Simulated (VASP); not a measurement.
# Mg24H47 (a cell with a defect) in VASP: further runs

Runs on Mg24H47 (a cell with a defect). Level: HSE06. Tasks: single point.

All numbers are computed with VASP 6.6.1; they aren't measurements. Logs are shortened: lines on timing, memory, paths and dates and some standing lists are left out, and cuts for length are marked.

### Step 1. The cell of the first run

The cell holds a defect, 71 atoms: a = 8.954 Å, b = 8.954 Å, c = 9.023 Å, α = 90.00°, β = 90.00°, γ = 90.00°.

### Step 2. Single point, HSE06, collinear spin, zero start

POSCAR

```
Mg24H47
1.0
    8.9538920200      0.0000000000      0.0000000000
    0.0000000000      8.9538920200      0.0000000000
    0.0000000000      0.0000000000      9.0228971400
Mg H
24 47
Direct
    0.2488402980      0.2493891239      0.1665785378
   -0.0001569396     -0.0005862596      0.0000425231
    0.2491912955      0.2511296547      0.5000413079
   -0.0001407327     -0.0005826180      0.3335445597
    0.2488390897      0.2494152385      0.8334987515
   -0.0001545364     -0.0005821690      0.6665314144
    0.2499410174      0.7493628629      0.1667441178
   -0.0009445233      0.5001316666      0.0000634450
    0.2502943152      0.7490006053      0.5000596487
   -0.0009583205      0.4997944660      0.3333360809
    0.2499149995      0.7493515078      0.8333738410
   -0.0009767652      0.4998343921      0.6667772283
    0.7500242748      0.2492535088      0.1665370773
    0.4991458454      0.0002147661      0.0000570174
    0.7497280004      0.2495651103      0.5000755105
    0.4994615760      0.0002445110      0.3333429293
    0.7500212852      0.2492643310      0.8336146256
    0.4994478133      0.0002610000      0.6667760240
    0.7498360768      0.7504202802      0.1665838458
    0.4997737178      0.4994924133      0.0000851013
    0.7481536516      0.7500841864      0.5000431213
    0.4996391974      0.4996331707      0.3317089601
    0.7498487894      0.7504437436      0.8335098697
    0.4996631101      0.4996257230      0.6684600039
    0.3475426877      0.3464101468      0.0000504127
    0.4015228966      0.0975607927      0.1669613073
    0.1515204887      0.1519272207      0.0000288797
    0.0968062017      0.4021945846      0.1666390368
    0.3459749438      0.3485470397      0.3329311828
    0.4013720092      0.0980334938      0.5000502327
    0.1512954312      0.1524338373      0.3337223552
    0.0950055178      0.4011301966      0.5000675440
    0.3460142714      0.3485244297      0.6671618807
    0.4015332927      0.0975923164      0.8331478875
    0.1513283104      0.1523968227      0.6663596582
    0.0967997511      0.4022078201      0.8334605771
    0.3466208154      0.8482237790      0.0000484728
    0.4020496072      0.5973943364      0.1658010984
    0.1511367496      0.6525726840      0.0000713307
    0.0974480324      0.9017531760      0.1669895692
    0.3480259931      0.8467029370      0.3337619960
    0.1527119034      0.6511280466      0.3337549541
    0.0977686213      0.9013870824      0.5000416372
    0.3479695566      0.8467503867      0.6663673692
    0.4020108138      0.5973573900      0.8343462317
    0.1527143706      0.6511299541      0.6663487439
    0.0973834475      0.9017055583      0.8330956905
    0.8470356424      0.3474311270      0.0000733540
    0.9022217066      0.0972110613      0.1666126611
    0.6519320403      0.1521420167      0.0000785777
    0.5974050378      0.4017832495      0.1666526977
    0.8465160442      0.3476932812      0.3331742262
    0.9019239355      0.0975337585      0.5000416763
    0.6516949571      0.1526349582      0.3331737985
    0.5953205726      0.4038415274      0.5000774416
    0.8465039551      0.3477287828      0.6669801506
    0.9021839079      0.0971876916      0.8334872003
    0.6516938105      0.1526609403      0.6669705289
    0.5974155374      0.4017962700      0.8335272601
    0.8471742276      0.8479022589      0.0000572642
    0.9017487302      0.5977971182      0.1669722396
    0.6529395635      0.6516375809      0.0000351970
    0.5969456054      0.9023460449      0.1666454469
    0.8467296246      0.8480957503      0.3337100306
    0.9013757416      0.5980170672      0.5000445873
    0.6508493054      0.6531765627      0.3329519987
    0.5979992892      0.9041406584      0.5000702916
    0.8466890185      0.8481334586      0.6663557564
    0.9018241576      0.5978932715      0.8331568002
    0.6508781248      0.6531543759      0.6671641633
    0.5969519745      0.9023645669      0.8334503998
```

INCAR.step1

```
SYSTEM = Mg24H47
PREC = Accurate ; ENCUT = 520
EDIFF = 1E-5 ; ISMEAR = -1
SIGMA = 0.01 ; LREAL = Auto
LASPH = .True. ; NELM = 150
ALGO = Normal ; ISIF = 2
LWAVE = .True. ; ISPIN = 2
MAGMOM = 0 0 0 0 0 0 0 0 0 0 0 0 0 0 0 0 0 0 0 0 0 0 0 0 0 0 0 0 0 0 0 0 0 0 0 0 0 0 0 0 0 0 0 0 0 0 0 0 0 0 0 0 0 0 0 0 0 0 0 0 0 0 0 0 0 0 0 0 0 0 0 ; LORBIT = 11
NUPDOWN = 1.0 ; NBANDS = 92
GGA = PE ; LUSENCCL = .False.
```

INCAR.step2

```
SYSTEM = Mg24H47
PREC = Accurate ; ENCUT = 520
EDIFF = 1E-6 ; ISMEAR = -1
SIGMA = 0.01 ; LREAL = Auto
LASPH = .True. ; NELM = 150
ALGO = Normal ; ISIF = 2
LWAVE = .False. ; LCHARG = .True.
ISPIN = 2 ; MAGMOM = 0 0 0 0 0 0 0 0 0 0 0 0 0 0 0 0 0 0 0 0 0 0 0 0 0 0 0 0 0 0 0 0 0 0 0 0 0 0 0 0 0 0 0 0 0 0 0 0 0 0 0 0 0 0 0 0 0 0 0 0 0 0 0 0 0 0 0 0 0 0 0
LORBIT = 11 ; NUPDOWN = 1.0
GGA = PE ; LHFCALC = .True.
HFSCREEN = 0.2079 ; PRECFOCK = Fast
LELF = .True. ; LVHAR = .True.
NBANDS = 92 ; ISTART = 1
LUSENCCL = .False.
```

KPOINTS

```
Automatic mesh
0
Gamma
  1 1 1
  0 0 0
```

Potentials or basis: VASP PAW PBE potentials, release 64 (Mg, H).

Run with:

```sh
cat potpaw_PBE.64/Mg/POTCAR potpaw_PBE.64/H/POTCAR > POTCAR
cp INCAR.step1 INCAR
mpirun -np 1 vasp_gam > vasp.out
cp INCAR.step2 INCAR
mpirun -np 1 vasp_gam > vasp.out
```

OUTCAR:

```text
SYSTEM = Mg24H47
   PREC = Accurate
   ENCUT = 520
   EDIFF = 1E-6
   ISMEAR = -1
   LREAL = Auto
   LASPH = .True.
   NELM = 150
   ISIF = 2
   ISPIN = 2
   LORBIT = 11
   NUPDOWN = 1.0
   GGA = PE
   LHFCALC = .True.
   HFSCREEN = 0.2079
   PRECFOCK = Fast
   ISTART = 1

 ion  position               nearest neighbor table
   1  0.249  0.249  0.167-  26 1.93  28 1.93  27 1.94  31 1.95  25 1.95  29 1.95   5 3.01   3 3.01
                             2 3.50   4 3.50  14 3.50  16 3.50  22 3.50  10 3.51   8 3.51  20 3.51
   2  1.000  0.999  0.000-  60 1.93  27 1.93  57 1.95  49 1.95  47 1.95  40 1.95   4 3.01   6 3.01
                            23 3.50   1 3.50   5 3.50  19 3.50  17 3.50  13 3.50  11 3.51   7 3.51
   3  0.249  0.251  0.500-  32 1.93  30 1.93  29 1.95  33 1.95  31 1.95  35 1.95   5 3.01   1 3.01
                            10 3.50  12 3.50  22 3.51  24 3.51   4 3.51   6 3.51  18 3.51  16 3.51
   4  1.000  0.999  0.334-  64 1.93  31 1.93  40 1.95  43 1.95  53 1.95  49 1.95   6 3.00   2 3.01
                             1 3.50  19 3.50  13 3.50  15 3.51   7 3.51   9 3.51  21 3.51   3 3.51
   5  0.249  0.249  0.833-  34 1.93  36 1.93  27 1.94  35 1.95  25 1.95  33 1.95   1 3.01   3 3.01
                             2 3.50   6 3.50  14 3.50  18 3.50  24 3.50  12 3.51   8 3.51  20 3.51
   6  1.000  0.999  0.667-  68 1.93  35 1.93  47 1.95  43 1.95  53 1.95  57 1.95   4 3.00   2 3.01
                            23 3.50   5 3.50  17 3.50  15 3.51  11 3.51   9 3.51  21 3.51   3 3.51
   7  0.250  0.749  0.167-  38 1.93  40 1.93  37 1.95  39 1.95  41 1.95  42 1.95   9 3.01  11 3.01
                            22 3.49  20 3.50  14 3.51   8 3.51   2 3.51   4 3.51  16 3.51  10 3.51
   8  0.999  0.500  0.000-  39 1.93  48 1.93  61 1.95  69 1.95  28 1.95  36 1.95  10 3.01  12 3.01
                            19 3.50  23 3.50  17 3.50  13 3.50  11 3.51   7 3.51   1 3.51   5 3.51
   9  0.250  0.749  0.500-  43 1.93  41 1.94  46 1.94  44 1.94  42 1.95  11 3.01   7 3.01  22 3.50
[... 76 lines left out ...]
  70  0.651  0.653  0.667-  24 1.93  21 1.95  23 1.95
  71  0.597  0.902  0.833-  23 1.93  18 1.95  14 1.95

  LATTYP: Found a simple tetragonal cell.
 ALAT       =     8.9538920200
 C/A-ratio  =     1.0077067179

  Lattice vectors:

 A1 = (   8.9538920200,   0.0000000000,   0.0000000000)
 A2 = (   0.0000000000,   8.9538920200,   0.0000000000)
 A3 = (   0.0000000000,   0.0000000000,   9.0228971400)

Analysis of symmetry for initial positions (statically):
=====================================================================
 Subroutine PRICEL returns:
 Original cell was already a primitive cell.

 Routine SETGRP: Setting up the symmetry group for a
 simple tetragonal supercell.

 Subroutine GETGRP returns: Found  1 space group operations
 (whereof  1 operations were pure point group operations)
 out of a pool of 16 trial point group operations.

The static configuration has the point symmetry C_1 .

Analysis of symmetry for dynamics (positions and initial velocities):
=====================================================================
 Subroutine PRICEL returns:
 Original cell was already a primitive cell.

 Routine SETGRP: Setting up the symmetry group for a
 simple tetragonal supercell.

 Subroutine GETGRP returns: Found  1 space group operations
 (whereof  1 operations were pure point group operations)
 out of a pool of 16 trial point group operations.

The dynamic configuration has the point symmetry C_1 .

Analysis of structural, dynamic, and magnetic symmetry:
=====================================================================
 Subroutine PRICEL returns:
 Original cell was already a primitive cell.

 Routine SETGRP: Setting up the symmetry group for a
[... 238 lines left out ...]
   IMIX   =      1    mixing-type and parameters
     AMIX     =   0.40;   BMIX     =  1.00
     AMIX_MAG =   1.60;   BMIX_MAG =  1.00
  volume/ion in A,a.u.               =      10.19        68.76
  Fermi-wavevector in a.u.,A,eV,Ry     =   0.832133  1.572504  9.421293  0.692445
  Thomas-Fermi vector in A             =   1.945137
   LORBIT       =     11    0 simple, 1 ext, 2 COOP (PROOUT), +10 PAW based schemes
   GGA     = PE    functional components
   LHFCALC =     T    Hartree Fock is set to
   PRECFOCK=fast      Normal, Fast or Accurate (Low or Medium for compatibility)
   ENCUT4O =  -1.0   cutoff for four orbital integrals eV
   NKREDX  =     1    reduce k-point grid by
   NKREDY  =     1    reduce k-point grid by
   NKREDZ  =     1    reduce k-point grid by
   AEXX    =    0.2500 exact exchange contribution
   HFSCREEN=    0.2079 screening length (either q_TF or 0.3 A-1)
   HFSCREENC=   0.2079 screening length for correlation (either q_TF or 0.3 A-1)
   ENCUTFOCK=  -1.0 apply spherical cutoff to Coloumb kernel
   IVDW    =     0    specifies the selected vdW correction
   LEPSILON=     F    determine dielectric tensor
   LRPA    =     F    only Hartree local field effects (RPA)
 spin polarized calculation
  energy-cutoff  :      520.00
  volume of cell :      723.39
 maximum number of plane-waves:      9751
 NGX is ok and might be reduce to    70
  NGX = 36; NGY = 36; NGZ = 36

 number of electron      94.9999989 magnetization       1.0000000

 Free energy of the ion-electron system (eV)
  ---------------------------------------------------
  ext. energy  EPLUGINS =         0.00000000
  ---------------------------------------------------
  free energy    TOTEN  =      -234.12641087 eV

  energy without entropy =     -234.12641087  energy(sigma->0) =     -234.12641087

 E-fermi :  -1.3883     XC(G=0):  -7.0712

 val. band max:        1.3638461539   @ k =   0.0000   0.0000   0.0000
 cond. band min:       3.3428108457   @ k =   0.0000   0.0000   0.0000
 fundamental gap:      1.9789646919
 Fermi energy:         1.6237893537

 spin component 1

 k-point     1 :       0.0000    0.0000    0.0000
  band No.  band energies     occupation
      1      -8.4203      1.00000
      2      -6.6432      1.00000
      3      -6.6309      1.00000
      4      -6.6248      1.00000
      5      -6.6186      1.00000
      6      -6.6149      1.00000
[... 51 lines left out ...]
     58       5.2454      0.00000
     59       5.2582      0.00000
 Fermi energy:        -1.3883119975

 spin component 2

 k-point     1 :       0.0000    0.0000    0.0000
  band No.  band energies     occupation
      1      -8.3897      1.00000
      2      -6.6199      1.00000
      3      -6.6169      1.00000
      4      -6.6052      1.00000
      5      -6.5994      1.00000
      6      -6.5977      1.00000
[... 51 lines left out ...]
     58       5.2663      0.00000
     59       5.2727      0.00000
 [bands above 59 left out]

------------------------ aborting loop because EDIFF is reached ----------------------------------------

  FORCE on cell =-STRESS in cart. coord.  units (eV):
  Direction    XX          YY          ZZ          XY          YZ          ZX
  --------------------------------------------------------------------------------------
  -------------------------------------------------------------------------------------
  Total        1.2629883      1.2379780     -2.5555641      0.1934057      0.0000139     -0.0010758
  in kB        2.7973075      2.7419139     -5.6601463      0.4283611      0.0000308     -0.0023828
  external PRESSURE =      -0.0403083 kB  Pullay stress =       0.0000000 kB

 VOLUME and BASIS-vectors are now :
 -----------------------------------------------------------------------------
  energy-cutoff  :      520.00
  volume of cell :      723.39
      direct lattice vectors                 reciprocal lattice vectors
     8.953892020  0.000000000  0.000000000     0.111683277  0.000000000  0.000000000
     0.000000000  8.953892020  0.000000000     0.000000000  0.111683277  0.000000000
     0.000000000  0.000000000  9.022897140     0.000000000  0.000000000  0.110829148

 POSITION                                       TOTAL-FORCE (eV/Angst)
 -----------------------------------------------------------------------------------
      2.22809      2.23300      1.50302         0.000227      0.005540      0.003608
      8.95249      8.94864      0.00038         0.002175     -0.002299      0.000177
      2.23123      2.24859      4.51182         0.001951      0.005593      0.000224
      8.95263      8.94868      3.00954        -0.000627      0.001739      0.002610
      2.22808      2.23324      7.52057         0.000368      0.004992     -0.003325
      8.95251      8.94868      6.01404        -0.000376      0.001700     -0.001966
[... 63 lines left out ...]
      5.82789      5.84827      6.01975         0.006260      0.004501      0.000608
      5.34504      8.07967      7.52014        -0.004603      0.006626      0.002524
 -----------------------------------------------------------------------------------
    total drift:                               -0.024818     -0.003513     -0.002744

  FREE ENERGIE OF THE ION-ELECTRON SYSTEM (eV)
  ---------------------------------------------------
  free  energy   TOTEN  =      -234.1264108736 eV

  energy  without entropy=     -234.1264108736  energy(sigma->0) =     -234.12641087

 total charge

# of ion       s       p       d       tot
------------------------------------------
    1        0.146   0.155   0.041   0.342
    2        0.146   0.155   0.041   0.342
    3        0.145   0.154   0.041   0.340
    4        0.146   0.154   0.041   0.341
    5        0.146   0.155   0.041   0.342
    6        0.146   0.154   0.041   0.341
[... 63 lines left out ...]
   70        0.576   0.002   0.000   0.578
   71        0.578   0.002   0.000   0.580
--------------------------------------------------
tot         30.693   3.773   0.973  35.439

 magnetization (x)

# of ion       s       p       d       tot
------------------------------------------
    1        0.001   0.001   0.000   0.002
    2        0.000   0.001   0.000   0.001
    3       -0.000  -0.000   0.000   0.000
    4        0.001  -0.000   0.000   0.001
    5        0.001   0.001   0.000   0.002
    6        0.001  -0.000   0.000   0.001
[... 63 lines left out ...]
   70        0.004   0.000   0.000   0.004
   71       -0.000   0.000   0.000  -0.000
--------------------------------------------------
tot          0.118   0.066   0.014   0.199
```

It took 5.4 min on 1 × NVIDIA H100 80GB with 1 thread of Intel Xeon Platinum 8481C at 2.70GHz (Sapphire Rapids), shared host; peak memory 1.6 GiB.

Results:

| Quantity | Value |
| --- | --- |
| Free energy | -234.1264 eV |
| Pressure | 0.0 GPa |
| Largest force | 0.017 eV/Å |
| Net moment | 1.00 μB per cell |
| Site moments | Mg +0.00, +0.03, +0.01 (each value once); H +0.00, -0.00, +0.01 (each value once) μB |
| Valence electrons inside the program's atomic spheres | Mg 0.34; H 0.58, 0.57 (each value once) |

Forces in eV/Å, atoms in the order of the input:
```
Mg   0.000  0.006  0.004
Mg   0.002 -0.002  0.000
Mg   0.002  0.006  0.000
Mg  -0.001  0.002  0.003
Mg   0.000  0.005 -0.003
Mg   0.000  0.002 -0.002
Mg   0.002 -0.002  0.003
Mg   0.003  0.000  0.000
Mg  -0.012  0.011  0.000
Mg   0.005  0.000  0.004
Mg   0.003 -0.002 -0.003
Mg   0.005 -0.001 -0.004
Mg  -0.003  0.003  0.005
Mg   0.000 -0.003  0.000
Mg   0.001 -0.001  0.000
Mg   0.002 -0.004  0.004
Mg  -0.003  0.003 -0.006
Mg   0.002 -0.004 -0.004
Mg  -0.004  0.000  0.004
Mg   0.001 -0.001  0.000
Mg  -0.006 -0.001  0.000
Mg   0.008 -0.008 -0.012
Mg  -0.004  0.000 -0.004
Mg   0.008 -0.008  0.012
H   -0.006 -0.004  0.000
H    0.005 -0.006 -0.002
H    0.004  0.003  0.000
H   -0.006  0.004 -0.002
H   -0.004 -0.007 -0.001
H    0.005 -0.004  0.000
H    0.006  0.003 -0.003
H   -0.003  0.007  0.000
H   -0.005 -0.007  0.001
H    0.005 -0.006  0.003
H    0.006  0.004  0.004
H   -0.007  0.004  0.002
H   -0.005 -0.007  0.000
H    0.004 -0.005 -0.005
H    0.007  0.004  0.000
H   -0.005  0.005 -0.001
H   -0.005 -0.005 -0.002
H    0.004  0.005 -0.002
H   -0.008  0.008  0.000
H   -0.004 -0.005  0.002
H    0.004 -0.005  0.004
H    0.004  0.005  0.002
H   -0.005  0.005  0.001
H   -0.004 -0.005  0.000
H    0.004 -0.005  0.000
H    0.005  0.004  0.000
H   -0.005  0.005 -0.003
H   -0.006 -0.005  0.002
H    0.005 -0.007  0.000
H    0.004  0.006  0.002
H   -0.009  0.009  0.000
H   -0.006 -0.005 -0.002
H    0.004 -0.004 -0.001
H    0.004  0.006 -0.002
H   -0.005  0.005  0.002
H   -0.003 -0.004  0.000
H    0.006 -0.005 -0.003
H    0.003  0.007  0.000
H   -0.005  0.007 -0.002
H   -0.004 -0.007 -0.003
H    0.003 -0.005  0.000
H    0.006  0.004 -0.001
H   -0.006  0.003  0.000
H   -0.003 -0.007  0.004
H    0.005 -0.006  0.003
H    0.006  0.005  0.001
H   -0.005  0.007  0.003
```

Stress tensor (GPa, compression positive):
```
 0.28  0.04  0.00
 0.04  0.27  0.00
 0.00  0.00 -0.57
```

Caveat: the k points lie up to 0.70 Å⁻¹ apart; the PAW data sets were made with another functional, which shifts forces and pressure a little; the total moment is fixed, so each spin has its own Fermi level and the state may be an excited one.

(Part 1 of 2 ends here.)
